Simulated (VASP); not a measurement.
# AsRu under strain, part 4 of 4

How does the pressure of AsRu answer to a change of volume? The bands are shown for each cell. All runs use PBEsol. Left out of this account: at least 1 further run (fields: a reference on another mesh). The start is a computed cell from the Materials Project.

VASP 6.6.1; PBEsol; plane waves and PAW (As, Ru_pv).

Still holding for the runs below: Spin-orbit coupling is off here; it would split degenerate levels.

So far, pressure (GPa): step 2 (bands, cell as listed) -4.13; step 3 (cell volume +4.0 %) -11.2; step 4 (cell volume +8.0 %) -16.8; step 5 (bands, sheared, principal strains -2.5, +0.8, +1.7 %) -3.90; step 6 (cell volume -4.0 %) 4.92.

## 7. Bands, volume times 0.92

The cell is scaled evenly once more. A prediction first. A least-squares parabola for the 4 pressures of evenly scaled cells so far, P = -4.10 -201.4 t +474 t² GPa with t = ln(V/V₁) and V₁ the volume at scale 1, gives 15.98 GPa at t = -0.0834.

Contents of INCAR:

```
SYSTEM = AsRu
PREC = Accurate
ENCUT = 400
EDIFF = 1E-06
NELM = 100
ISMEAR = -1
SIGMA = 0.05
LREAL = .FALSE.
ALGO = Normal
GGA = PS
NBANDS = 59
LASPH = .TRUE.
LORBIT = 11
LWAVE = .FALSE.
LCHARG = .FALSE.
KPAR = 8
```

Contents of POSCAR:

```
AsRu
1.0
    5.5743961643      0.0000000000      0.0000000000
    0.0000000000      3.2511487064      0.0000000000
    0.0000000000      0.0000000000      6.1941176264
As Ru
4 4
Direct
    0.6962201500      0.2500000000      0.0699048100
    0.3037798500      0.7500000000      0.9300951900
    0.1962201500      0.2500000000      0.4300951900
    0.8037798500      0.7500000000      0.5699048100
    0.4945708900      0.2500000000      0.7044635600
    0.5054291100      0.7500000000      0.2955364400
    0.9945708900      0.2500000000      0.7955364400
    0.0054291100      0.7500000000      0.2044635600
```

Contents of KPOINTS:

```
Automatic mesh
0
Gamma
5 9 5
0 0 0
```

Contents of KPOINTS_OPT:

```
Line mode
12
Line-mode
Reciprocal
  0.00000000   0.00000000   0.00000000 GAMMA
  0.00000000  -0.50000000   0.00000000 X

  0.00000000  -0.50000000   0.00000000 X
 -0.50000000  -0.50000000   0.00000000 S

 -0.50000000  -0.50000000   0.00000000 S
 -0.50000000   0.00000000   0.00000000 Y

 -0.50000000   0.00000000   0.00000000 Y
  0.00000000   0.00000000   0.00000000 GAMMA

  0.00000000   0.00000000   0.00000000 GAMMA
  0.00000000   0.00000000  -0.50000000 Z

  0.00000000   0.00000000  -0.50000000 Z
  0.00000000  -0.50000000  -0.50000000 U

  0.00000000  -0.50000000  -0.50000000 U
 -0.50000000  -0.50000000  -0.50000000 R

 -0.50000000  -0.50000000  -0.50000000 R
 -0.50000000   0.00000000  -0.50000000 T

 -0.50000000   0.00000000  -0.50000000 T
  0.00000000   0.00000000  -0.50000000 Z

 -0.50000000   0.00000000   0.00000000 Y
 -0.50000000   0.00000000  -0.50000000 T

  0.00000000  -0.50000000  -0.50000000 U
  0.00000000  -0.50000000   0.00000000 X

 -0.50000000  -0.50000000   0.00000000 S
 -0.50000000  -0.50000000  -0.50000000 R
```

PAW data sets: As and Ru_pv (PBE family, release 64).

Run with:

```sh
> mpirun -np 8 vasp_std
```

What it wrote:

```text
[... set-up lines as in an earlier step ...]
 entering main loop
       N       E                     dE             d eps       ncg     rms          rms(c)
DAV:   1     0.696211423321E+03    0.69621E+03   -0.35876E+04  5622   0.107E+03
DAV:   2    -0.340210707580E+02   -0.73023E+03   -0.69628E+03  5789   0.361E+02
DAV:   3    -0.642839311768E+02   -0.30263E+02   -0.29656E+02  6105   0.747E+01
DAV:   4    -0.646582887072E+02   -0.37436E+00   -0.37369E+00  6076   0.752E+00
DAV:   5    -0.646682854373E+02   -0.99967E-02   -0.99951E-02  7131   0.116E+00    0.330E+01
DAV:   6    -0.632865557876E+02    0.13817E+01   -0.51039E+00  5810   0.140E+01    0.112E+01
DAV:   7    -0.630477501703E+02    0.23881E+00   -0.86160E-01  5634   0.605E+00    0.854E+00
DAV:   8    -0.629372665965E+02    0.11048E+00   -0.27015E-01  6086   0.303E+00    0.630E-01
DAV:   9    -0.629367677852E+02    0.49881E-03   -0.74564E-03  6395   0.353E-01    0.415E-01
DAV:  10    -0.629364985215E+02    0.26926E-03   -0.15521E-03  6062   0.227E-01    0.109E-01
DAV:  11    -0.629364220485E+02    0.76473E-04   -0.22632E-04  6083   0.780E-02    0.351E-02
DAV:  12    -0.629364234672E+02   -0.14187E-05   -0.24002E-05  6422   0.191E-02    0.772E-03
DAV:  13    -0.629364221060E+02    0.13611E-05   -0.30447E-06  5518   0.966E-03    0.365E-03
DAV:  14    -0.629364218178E+02    0.28824E-06   -0.18365E-07  3659   0.204E-03
   1 F= -.62936422E+02 E0= -.62915347E+02  d E =-.421498E-01
 Start KPOINTS_OPT (optional k-point list driver)
k-point batch [1-45\144]
       N       E                     dE             ncg
DAV:   1     0.140006564991E+05   -0.54196E+05     5678
DAV:   2    -0.184206380733E+05   -0.32421E+05     5821
DAV:   3    -0.197134953339E+05   -0.12929E+04     6120
DAV:   4    -0.197298897611E+05   -0.16394E+02     6276
DAV:   5    -0.197303277706E+05   -0.43801E+00     7393
DAV:   6    -0.197303440145E+05   -0.16244E-01     6808
DAV:   7    -0.197303441528E+05   -0.13827E-03     6541
DAV:   8    -0.197303441575E+05   -0.47700E-05     4195
DAV:   9    -0.197303441578E+05   -0.22371E-06     3868
[...]
k-point batch [136-144\144]
       N       E                     dE             ncg
DAV:   1     0.591040705834E+05   -0.19436E+05     1142
DAV:   2     0.526021930440E+05   -0.65019E+04     1164
DAV:   3     0.523406946817E+05   -0.26150E+03     1204
DAV:   4     0.523375099389E+05   -0.31847E+01     1248
DAV:   5     0.523374444233E+05   -0.65516E-01     1456
DAV:   6     0.523374421424E+05   -0.22809E-02     1316
DAV:   7     0.523374421199E+05   -0.22472E-04     1275
DAV:   8     0.523374421190E+05   -0.98369E-06      796
```

Run time: 2.2 min. Hardware: 8 MPI ranks of AMD EPYC 7R13 (Zen 3), shared host; peak memory 2.9 GiB; 17 min of CPU time.

From OUTCAR (step 7):

```text
   ENCUT  =  400.0 eV  29.40 Ry    5.42 a.u.   9.09  5.30 10.10*2*pi/ulx,y,z

   NELECT =      76.0000    total number of electrons

 E-fermi :  11.0318

 k-point     1 :       0.0000    0.0000    0.0000
  band No.  band energies     occupation
    ...
     35      10.0035      2.00000
     36      10.0442      2.00000
     37      10.2571      2.00000
     38      10.5563      1.99985
     39      10.6800      1.99824
     40      11.8731      0.00000
     41      12.6182      0.00000
     42      13.4244      0.00000
     43      13.6740      0.00000
     44      13.9078      0.00000
    ...

  Total       11.9227399      9.7801429     12.8174446     -0.0000000      0.0000000      0.0000000
  in kB      170.1659015    139.5859380    182.9354692     -0.0000000      0.0000000      0.0000000
  external PRESSURE =     164.2291029 kB  Pullay stress =       0.0000000 kB

 POSITION                                       TOTAL-FORCE (eV/Angst)
 -----------------------------------------------------------------------------------
      3.88101      0.81279      0.43300        -0.162527     -0.000000     -0.165400
      1.69339      2.43836      5.76112         0.162527     -0.000000      0.165400
      1.09381      0.81279      2.66406        -0.162527     -0.000000      0.165400
      4.48059      2.43836      3.53006         0.162527     -0.000000     -0.165400
      2.75693      0.81279      4.36353         0.376051     -0.000000     -0.341448
      2.81746      2.43836      1.83059        -0.376051      0.000000      0.341448
      5.54413      0.81279      4.92765         0.376051      0.000000      0.341448
      0.03026      2.43836      1.26647        -0.376051      0.000000     -0.341448
 -----------------------------------------------------------------------------------
    total drift:                                0.000000     -0.000000     -0.000000

  FREE ENERGIE OF THE ION-ELECTRON SYSTEM (eV)
  ---------------------------------------------------
  free  energy   TOTEN  =       -62.9364218178 eV

  energy  without entropy=      -62.8942720299  energy(sigma->0) =      -62.91534692

[... 4 parts as in an earlier step ...]

[... 12 further parts left out ...]
```

This step gave:

| Property | Result |
| --- | --- |
| free energy (TOTEN) | -62.9364 eV |
| energy at zero smearing | -62.9153 eV |
| Fermi energy | 11.03 eV |
| pressure | 16.42 GPa |

The electronic bands at the labelled points (eV, zero at the Fermi level; # counts the bands kept in this run):

```tsv
point	#19	#20	#21	#22	#23	#24	#25	#26
Γ	-1.03	-0.99	-0.77	-0.48	-0.35	0.84	1.59	2.39
0.45 of the way	-1.07	-1.05	-0.47	-0.30	-0.14	1.18	1.87	2.06
X	-0.97	-0.97	-0.14	-0.14	0.19	0.19	1.63	1.63
0.55 of the way	-0.52	-0.52	-0.10	-0.10	0.07	0.07	1.60	1.60
S	-0.49	-0.49	0.00	0.00	0.00	0.00	1.74	1.74
0.45 of the way	-0.96	-0.96	-0.07	-0.07	0.63	0.63	1.63	1.63
Y	-0.88	-0.88	-0.76	-0.76	0.58	0.58	2.50	2.50
0.55 of the way	-1.20	-0.93	-0.60	-0.33	0.51	0.74	1.22	2.71
Γ	-1.03	-0.99	-0.77	-0.48	-0.35	0.84	1.59	2.39
0.55 of the way	-1.58	-0.89	-0.84	-0.58	0.77	0.98	1.86	2.17
Z	-1.33	-1.33	-0.71	-0.71	1.61	1.61	2.04	2.04
0.55 of the way	-1.07	-1.07	-0.59	-0.59	0.85	0.85	1.74	1.74
U	-1.03	-1.03	-0.03	-0.03	-0.01	-0.01	1.39	1.39
0.45 of the way	-0.93	-0.93	-0.03	-0.03	0.02	0.02	1.62	1.62
R	-1.00	-1.00	-0.02	-0.02	-0.02	-0.02	2.66	2.66
0.45 of the way	-1.06	-1.06	-0.21	-0.21	0.73	0.73	1.45	1.45
T	-1.26	-1.26	-0.43	-0.43	1.46	1.46	1.71	1.71
0.55 of the way	-0.89	-0.89	-0.78	-0.78	1.36	1.36	2.17	2.17
Z	-1.33	-1.33	-0.71	-0.71	1.61	1.61	2.04	2.04
jump to Y	-0.88	-0.88	-0.76	-0.76	0.58	0.58	2.50	2.50
0.55 of the way	-1.06	-1.06	-0.66	-0.66	0.97	0.97	2.23	2.23
T	-1.26	-1.26	-0.43	-0.43	1.46	1.46	1.71	1.71
jump to U	-1.03	-1.03	-0.03	-0.03	-0.01	-0.01	1.39	1.39
0.45 of the way	-1.06	-1.06	-0.09	-0.09	0.08	0.08	1.39	1.39
X	-0.97	-0.97	-0.14	-0.14	0.19	0.19	1.63	1.63
jump to S	-0.49	-0.49	0.00	0.00	0.00	0.00	1.74	1.74
```

Of the projections kept (As, Ru), the largest for each band there, as a share of the weight inside these atoms' spheres; weight between the spheres isn't counted:

```tsv
point	#19	#20	#21	#22	#23	#24	#25	#26
Γ	Ru 0.90	Ru 0.98	As 0.54	Ru 0.95	Ru 0.92	Ru 0.90	As 0.51	Ru 0.74
X	Ru 0.87	Ru 0.87	Ru 0.96	Ru 0.96	Ru 0.98	Ru 0.98	Ru 0.92	Ru 0.92
S	Ru 0.90	Ru 0.90	Ru 0.96	Ru 0.96	Ru 0.96	Ru 0.96	Ru 0.77	Ru 0.77
Y	Ru 0.94	Ru 0.94	Ru 0.98	Ru 0.98	Ru 0.63	Ru 0.63	Ru 0.54	Ru 0.54
Γ	Ru 0.90	Ru 0.98	As 0.54	Ru 0.95	Ru 0.92	Ru 0.90	As 0.51	Ru 0.74
Z	Ru 0.87	Ru 0.87	Ru 0.98	Ru 0.98	Ru 0.85	Ru 0.85	Ru 0.57	Ru 0.57
```

Force by atom:

```tsv
atom	x (eV/Å)	y (eV/Å)	z (eV/Å)	size
As1	-0.163	0.000	-0.165	0.232
As2	0.163	0.000	0.165	0.232
As3	-0.163	0.000	0.165	0.232
As4	0.163	0.000	-0.165	0.232
Ru5	0.376	0.000	-0.341	0.508
Ru6	-0.376	0.000	0.341	0.508
Ru7	0.376	0.000	0.341	0.508
Ru8	-0.376	0.000	-0.341	0.508
```

 The pressure is 16.42 GPa. The parabola predicted 15.98 GPa, -0.44 GPa off.

## 8. Bands, atoms displaced by up to 0.05 Å

In the first cell the atoms are moved off their sites at random; since the same shifts repeat in every cell, this is a frozen displacement of whole sublattices.

INCAR is that of step 7.

Contents of POSCAR:

```
AsRu
1.0
    5.7315034000      0.0000000000      0.0000000000
    0.0000000000      3.3427781800      0.0000000000
    0.0000000000      0.0000000000      6.3686909200
As Ru
4 4
Direct
    0.6953900000      0.2525010000      0.0749330000
    0.3035090000      0.7637470000      0.9341090000
    0.1990430000      0.2396870000      0.4316080000
    0.8071700000      0.7533070000      0.5696590000
    0.4910680000      0.2554600000      0.6996500000
    0.4977200000      0.7566400000      0.2932370000
    0.9915970000      0.2420050000      0.7915010000
    0.0126820000      0.7432100000      0.2010700000
```

KPOINTS is that of step 7.

KPOINTS_OPT is that of step 7.

Run with:

```sh
> mpirun -np 8 vasp_std
```

What it wrote:

```text
[... set-up lines as in an earlier step ...]
 entering main loop
       N       E                     dE             d eps       ncg     rms          rms(c)
DAV:   1     0.666871140796E+03    0.66687E+03   -0.35983E+04 14406   0.106E+03
DAV:   2    -0.351777710028E+02   -0.70205E+03   -0.66854E+03 14580   0.349E+02
DAV:   3    -0.646018159741E+02   -0.29424E+02   -0.28786E+02 15207   0.718E+01
DAV:   4    -0.649837551436E+02   -0.38194E+00   -0.38123E+00 15190   0.740E+00
DAV:   5    -0.649939094877E+02   -0.10154E-01   -0.10153E-01 18267   0.113E+00    0.270E+01
DAV:   6    -0.636498017296E+02    0.13441E+01   -0.65054E+00 14537   0.151E+01    0.887E+00
DAV:   7    -0.639147738342E+02   -0.26497E+00   -0.58762E+00 14347   0.115E+01    0.102E+01
DAV:   8    -0.634273764201E+02    0.48740E+00   -0.48267E+00 14405   0.908E+00    0.670E+00
DAV:   9    -0.632238576849E+02    0.20352E+00   -0.16821E+00 14555   0.472E+00    0.215E+00
DAV:  10    -0.631871812148E+02    0.36676E-01   -0.28428E-01 14759   0.200E+00    0.103E+00
DAV:  11    -0.631807526693E+02    0.64285E-02   -0.27195E-02 15299   0.586E-01    0.518E-01
DAV:  12    -0.631815571816E+02   -0.80451E-03   -0.17190E-02 14953   0.595E-01    0.581E-01
DAV:  13    -0.631794822617E+02    0.20749E-02   -0.12351E-02 14760   0.519E-01    0.159E-01
DAV:  14    -0.631793943469E+02    0.87915E-04   -0.95974E-04 16817   0.118E-01    0.471E-02
DAV:  15    -0.631793845684E+02    0.97784E-05   -0.94660E-05 15086   0.429E-02    0.146E-02
DAV:  16    -0.631793835950E+02    0.97348E-06   -0.83535E-06 15049   0.132E-02
   1 F= -.63179384E+02 E0= -.63155229E+02  d E =-.483099E-01
 Start KPOINTS_OPT (optional k-point list driver)
k-point batch [1-113\144]
       N       E                     dE             ncg
DAV:   1     0.246712383693E+05   -0.12882E+06    14534
DAV:   2    -0.548990787996E+05   -0.79570E+05    14615
DAV:   3    -0.581610826644E+05   -0.32620E+04    15230
DAV:   4    -0.582059971678E+05   -0.44915E+02    15406
DAV:   5    -0.582073715128E+05   -0.13743E+01    18813
DAV:   6    -0.582074181364E+05   -0.46624E-01    16693
DAV:   7    -0.582074186569E+05   -0.52050E-03    17801
DAV:   8    -0.582074186692E+05   -0.12292E-04    10261
DAV:   9    -0.582074186703E+05   -0.11326E-05     9505
DAV:  10    -0.582074186706E+05   -0.31231E-06     8988
k-point batch [114-144\144]
       N       E                     dE             ncg
DAV:   1     0.106645046503E+06   -0.57935E+05     4042
DAV:   2     0.852043205209E+05   -0.21441E+05     4016
DAV:   3     0.843086857812E+05   -0.89563E+03     4209
DAV:   4     0.842965208894E+05   -0.12165E+02     4213
DAV:   5     0.842961760817E+05   -0.34481E+00     5004
DAV:   6     0.842961620714E+05   -0.14010E-01     4654
DAV:   7     0.842961619914E+05   -0.80041E-04     4601
DAV:   8     0.842961619906E+05   -0.83529E-06     2769
```

Wall time 3.8 min (8 MPI ranks); peak memory 5.7 GiB.

Parts of OUTCAR (step 8):

```text
   NELECT =      76.0000    total number of electrons

 E-fermi :   9.7223

 k-point     1 :       0.0000    0.0000    0.0000
  band No.  band energies     occupation
    ...
     35       8.7841      2.00000
     36       8.8875      2.00000
     37       9.0970      1.99999
     38       9.3240      1.99931
     39       9.4289      1.99436
     40      10.4669      0.00000
     41      10.9777      0.00000
     42      11.8712      0.00000
     43      12.1625      0.00000
     44      12.3779      0.00000
    ...

  Total       -2.9880001     -3.0018691     -2.1291032      0.3651698      0.1798931      0.0949794
  in kB      -39.2342087    -39.4163177    -27.9563845      4.7948955      2.3621034      1.2471356
  external PRESSURE =     -35.5356369 kB  Pullay stress =       0.0000000 kB

 POSITION                                       TOTAL-FORCE (eV/Angst)
 -----------------------------------------------------------------------------------
      3.98563      0.84405      0.47723         0.328439      0.005645     -0.440596
      1.73956      2.55304      5.94905         0.321034     -0.328062     -0.603080
      1.14082      0.80122      2.74878        -0.409231      0.301237     -0.236095
      4.62630      2.51814      3.62798        -0.500731     -0.233887     -0.246200
      2.81456      0.85395      4.45585         0.351897      0.098303      0.407813
      2.85268      2.52928      1.86754         0.947431     -0.136394      0.340496
      5.68334      0.80897      5.04083         0.098097      0.289109      0.505434
      0.07269      2.48439      1.28055        -1.136936      0.004050      0.272229
 -----------------------------------------------------------------------------------
    total drift:                               -0.000230      0.000240      0.000687

  FREE ENERGIE OF THE ION-ELECTRON SYSTEM (eV)
  ---------------------------------------------------
  free  energy   TOTEN  =       -63.1793835950 eV

  energy  without entropy=      -63.1310736819  energy(sigma->0) =      -63.15522864

[... 5 parts as in an earlier step ...]

[... 12 further parts left out ...]
```

Numbers from this step:

* SCF cycles: 16
* irreducible k-points: 113
* symmetry operations: 1
* free energy (TOTEN): -63.1794 eV
* energy at zero smearing: -63.1552 eV
* Fermi energy: 9.722 eV
* pressure: -3.554 GPa

The electronic bands at the labelled points (eV, zero at the Fermi level; # counts the bands kept in this run):

```tsv
point	#19	#20	#21	#22	#23	#24	#25	#26
Γ	-0.94	-0.83	-0.63	-0.40	-0.29	0.74	1.26	2.15
0.45 of the way	-0.95	-0.86	-0.44	-0.27	-0.12	1.03	1.68	1.85
X	-0.84	-0.78	-0.14	-0.09	0.17	0.19	1.40	1.42
0.55 of the way	-0.47	-0.41	-0.10	-0.06	0.06	0.07	1.37	1.38
S	-0.41	-0.35	-0.04	0.00	0.04	0.04	1.39	1.47
0.45 of the way	-0.85	-0.81	-0.15	-0.03	0.47	0.56	1.31	1.42
Y	-0.81	-0.76	-0.68	-0.60	0.36	0.55	2.21	2.35
0.45 of the way	-1.09	-0.78	-0.53	-0.31	0.57	0.77	0.90	2.34
Γ	-0.94	-0.83	-0.63	-0.40	-0.29	0.74	1.26	2.15
0.45 of the way	-1.33	-0.81	-0.59	-0.46	0.48	0.75	1.47	2.00
Z	-1.17	-1.10	-0.61	-0.55	1.32	1.40	1.74	1.77
0.55 of the way	-0.95	-0.91	-0.52	-0.45	0.73	0.76	1.48	1.56
U	-0.90	-0.84	-0.05	-0.01	0.01	0.02	1.26	1.30
0.55 of the way	-0.77	-0.76	-0.05	-0.02	0.02	0.04	1.57	1.62
R	-0.83	-0.80	-0.05	-0.02	0.01	0.02	2.31	2.39
0.55 of the way	-1.06	-0.98	-0.19	-0.13	0.86	1.00	1.11	1.25
T	-1.11	-1.02	-0.43	-0.36	1.12	1.37	1.42	1.50
0.45 of the way	-0.85	-0.79	-0.60	-0.55	1.01	1.12	1.79	1.95
Z	-1.17	-1.10	-0.61	-0.55	1.32	1.40	1.74	1.77
jump to Y	-0.81	-0.76	-0.68	-0.60	0.36	0.55	2.21	2.35
0.45 of the way	-0.88	-0.81	-0.68	-0.58	0.61	0.79	2.03	2.10
T	-1.11	-1.02	-0.43	-0.36	1.12	1.37	1.42	1.50
jump to U	-0.90	-0.84	-0.05	-0.01	0.01	0.02	1.26	1.30
0.45 of the way	-0.91	-0.88	-0.10	-0.06	0.08	0.10	1.20	1.20
X	-0.84	-0.78	-0.14	-0.09	0.17	0.19	1.40	1.42
jump to S	-0.41	-0.35	-0.04	0.00	0.04	0.04	1.39	1.47
```

Of the projections kept (As, Ru), the largest for each band there, as a share of the weight inside these atoms' spheres; weight between the spheres isn't counted:

```tsv
point	#19	#20	#21	#22	#23	#24	#25	#26
Γ	Ru 0.93	Ru 0.92	Ru 0.54	Ru 0.97	Ru 0.93	Ru 0.91	Ru 0.58	Ru 0.75
X	Ru 0.88	Ru 0.89	Ru 0.96	Ru 0.96	Ru 0.98	Ru 0.98	Ru 0.92	Ru 0.92
S	Ru 0.91	Ru 0.92	Ru 0.96	Ru 0.96	Ru 0.96	Ru 0.96	Ru 0.78	Ru 0.78
Y	Ru 0.92	Ru 0.95	Ru 0.98	Ru 0.98	Ru 0.67	Ru 0.65	Ru 0.54	Ru 0.58
Γ	Ru 0.93	Ru 0.92	Ru 0.54	Ru 0.97	Ru 0.93	Ru 0.91	Ru 0.58	Ru 0.75
Z	Ru 0.89	Ru 0.89	Ru 0.98	Ru 0.99	Ru 0.84	Ru 0.82	Ru 0.63	Ru 0.58
```

Force by atom:

```tsv
atom	x (eV/Å)	y (eV/Å)	z (eV/Å)	size
As1	0.33	0.01	-0.44	0.55
As2	0.32	-0.33	-0.60	0.76
As3	-0.41	0.30	-0.24	0.56
As4	-0.50	-0.23	-0.25	0.61
Ru5	0.35	0.10	0.41	0.55
Ru6	0.95	-0.14	0.34	1.02
Ru7	0.10	0.29	0.51	0.59
Ru8	-1.14	0.00	0.27	1.17
```

 The pressure is -3.55 GPa, and the symmetry operations fall from 8 to 1.

## 9. The runs together

| cell | mesh | pressure (GPa) | gap (eV) |
| --- | --- | --- | --- |
| cell as listed | 5×9×5 | -4.13 | none |
| volume times 1.04 | 5×9×5 | -11.24 | none |
| volume times 1.08 | 5×9×5 | -16.80 | none |
| sheared, principal strains -2.5, +0.8, +1.7 % | 5×9×5 | -3.90 | none |
| volume times 0.96 | 5×9×5 | 4.92 | none |
| volume times 0.92 | 5×9×5 | 16.42 | none |
| atoms displaced by up to 0.05 Å | 5×9×5 | -3.55 | none |

## 10. What came out

```yaml
pressure_cell_as_listed: -4.13 GPa
pressure_volume_times_1p04: -11.2 GPa
pressure_volume_times_1p08: -16.8 GPa
pressure_sheared_principal_strains_minus_2p5_plus_0p8_plus_1p7: -3.90 GPa
pressure_volume_times_0p96: 4.92 GPa
pressure_volume_times_0p92: 16.4 GPa
pressure_atoms_displaced_by_up_to_0p05_a: -3.55 GPa
bulk_modulus_at_the_listed_volume_shape_and_positions_held: 203 GPa
```

The slope of pressure against ln V at the listed volume gives a bulk modulus of 203 GPa at fixed shape and positions, above that of a cell free to relax. The atoms were not relaxed in the changed cells. Spin-orbit coupling is left out; it would split some degenerate bands.

[Lines on the potential files, build, host, timing and source positions are cut from VASP's logs without a mark.]

[Logs are printed without paths, hosts, clocks, repeated set-up lines and the standing remarks that a program may print on its own settings, such as how far it seeks lower states.]

[Hosts, paths, dates, database ids (printed as entryN), source tags and the programs' standing remarks are cut or masked in the printed files.]

[A measured line is paired with the nearest computed mode of its activity, which favours agreement.]

[In band tables of VASP the shares of atoms and orbitals are scaled to a sum of 1 inside the atoms' spheres.]
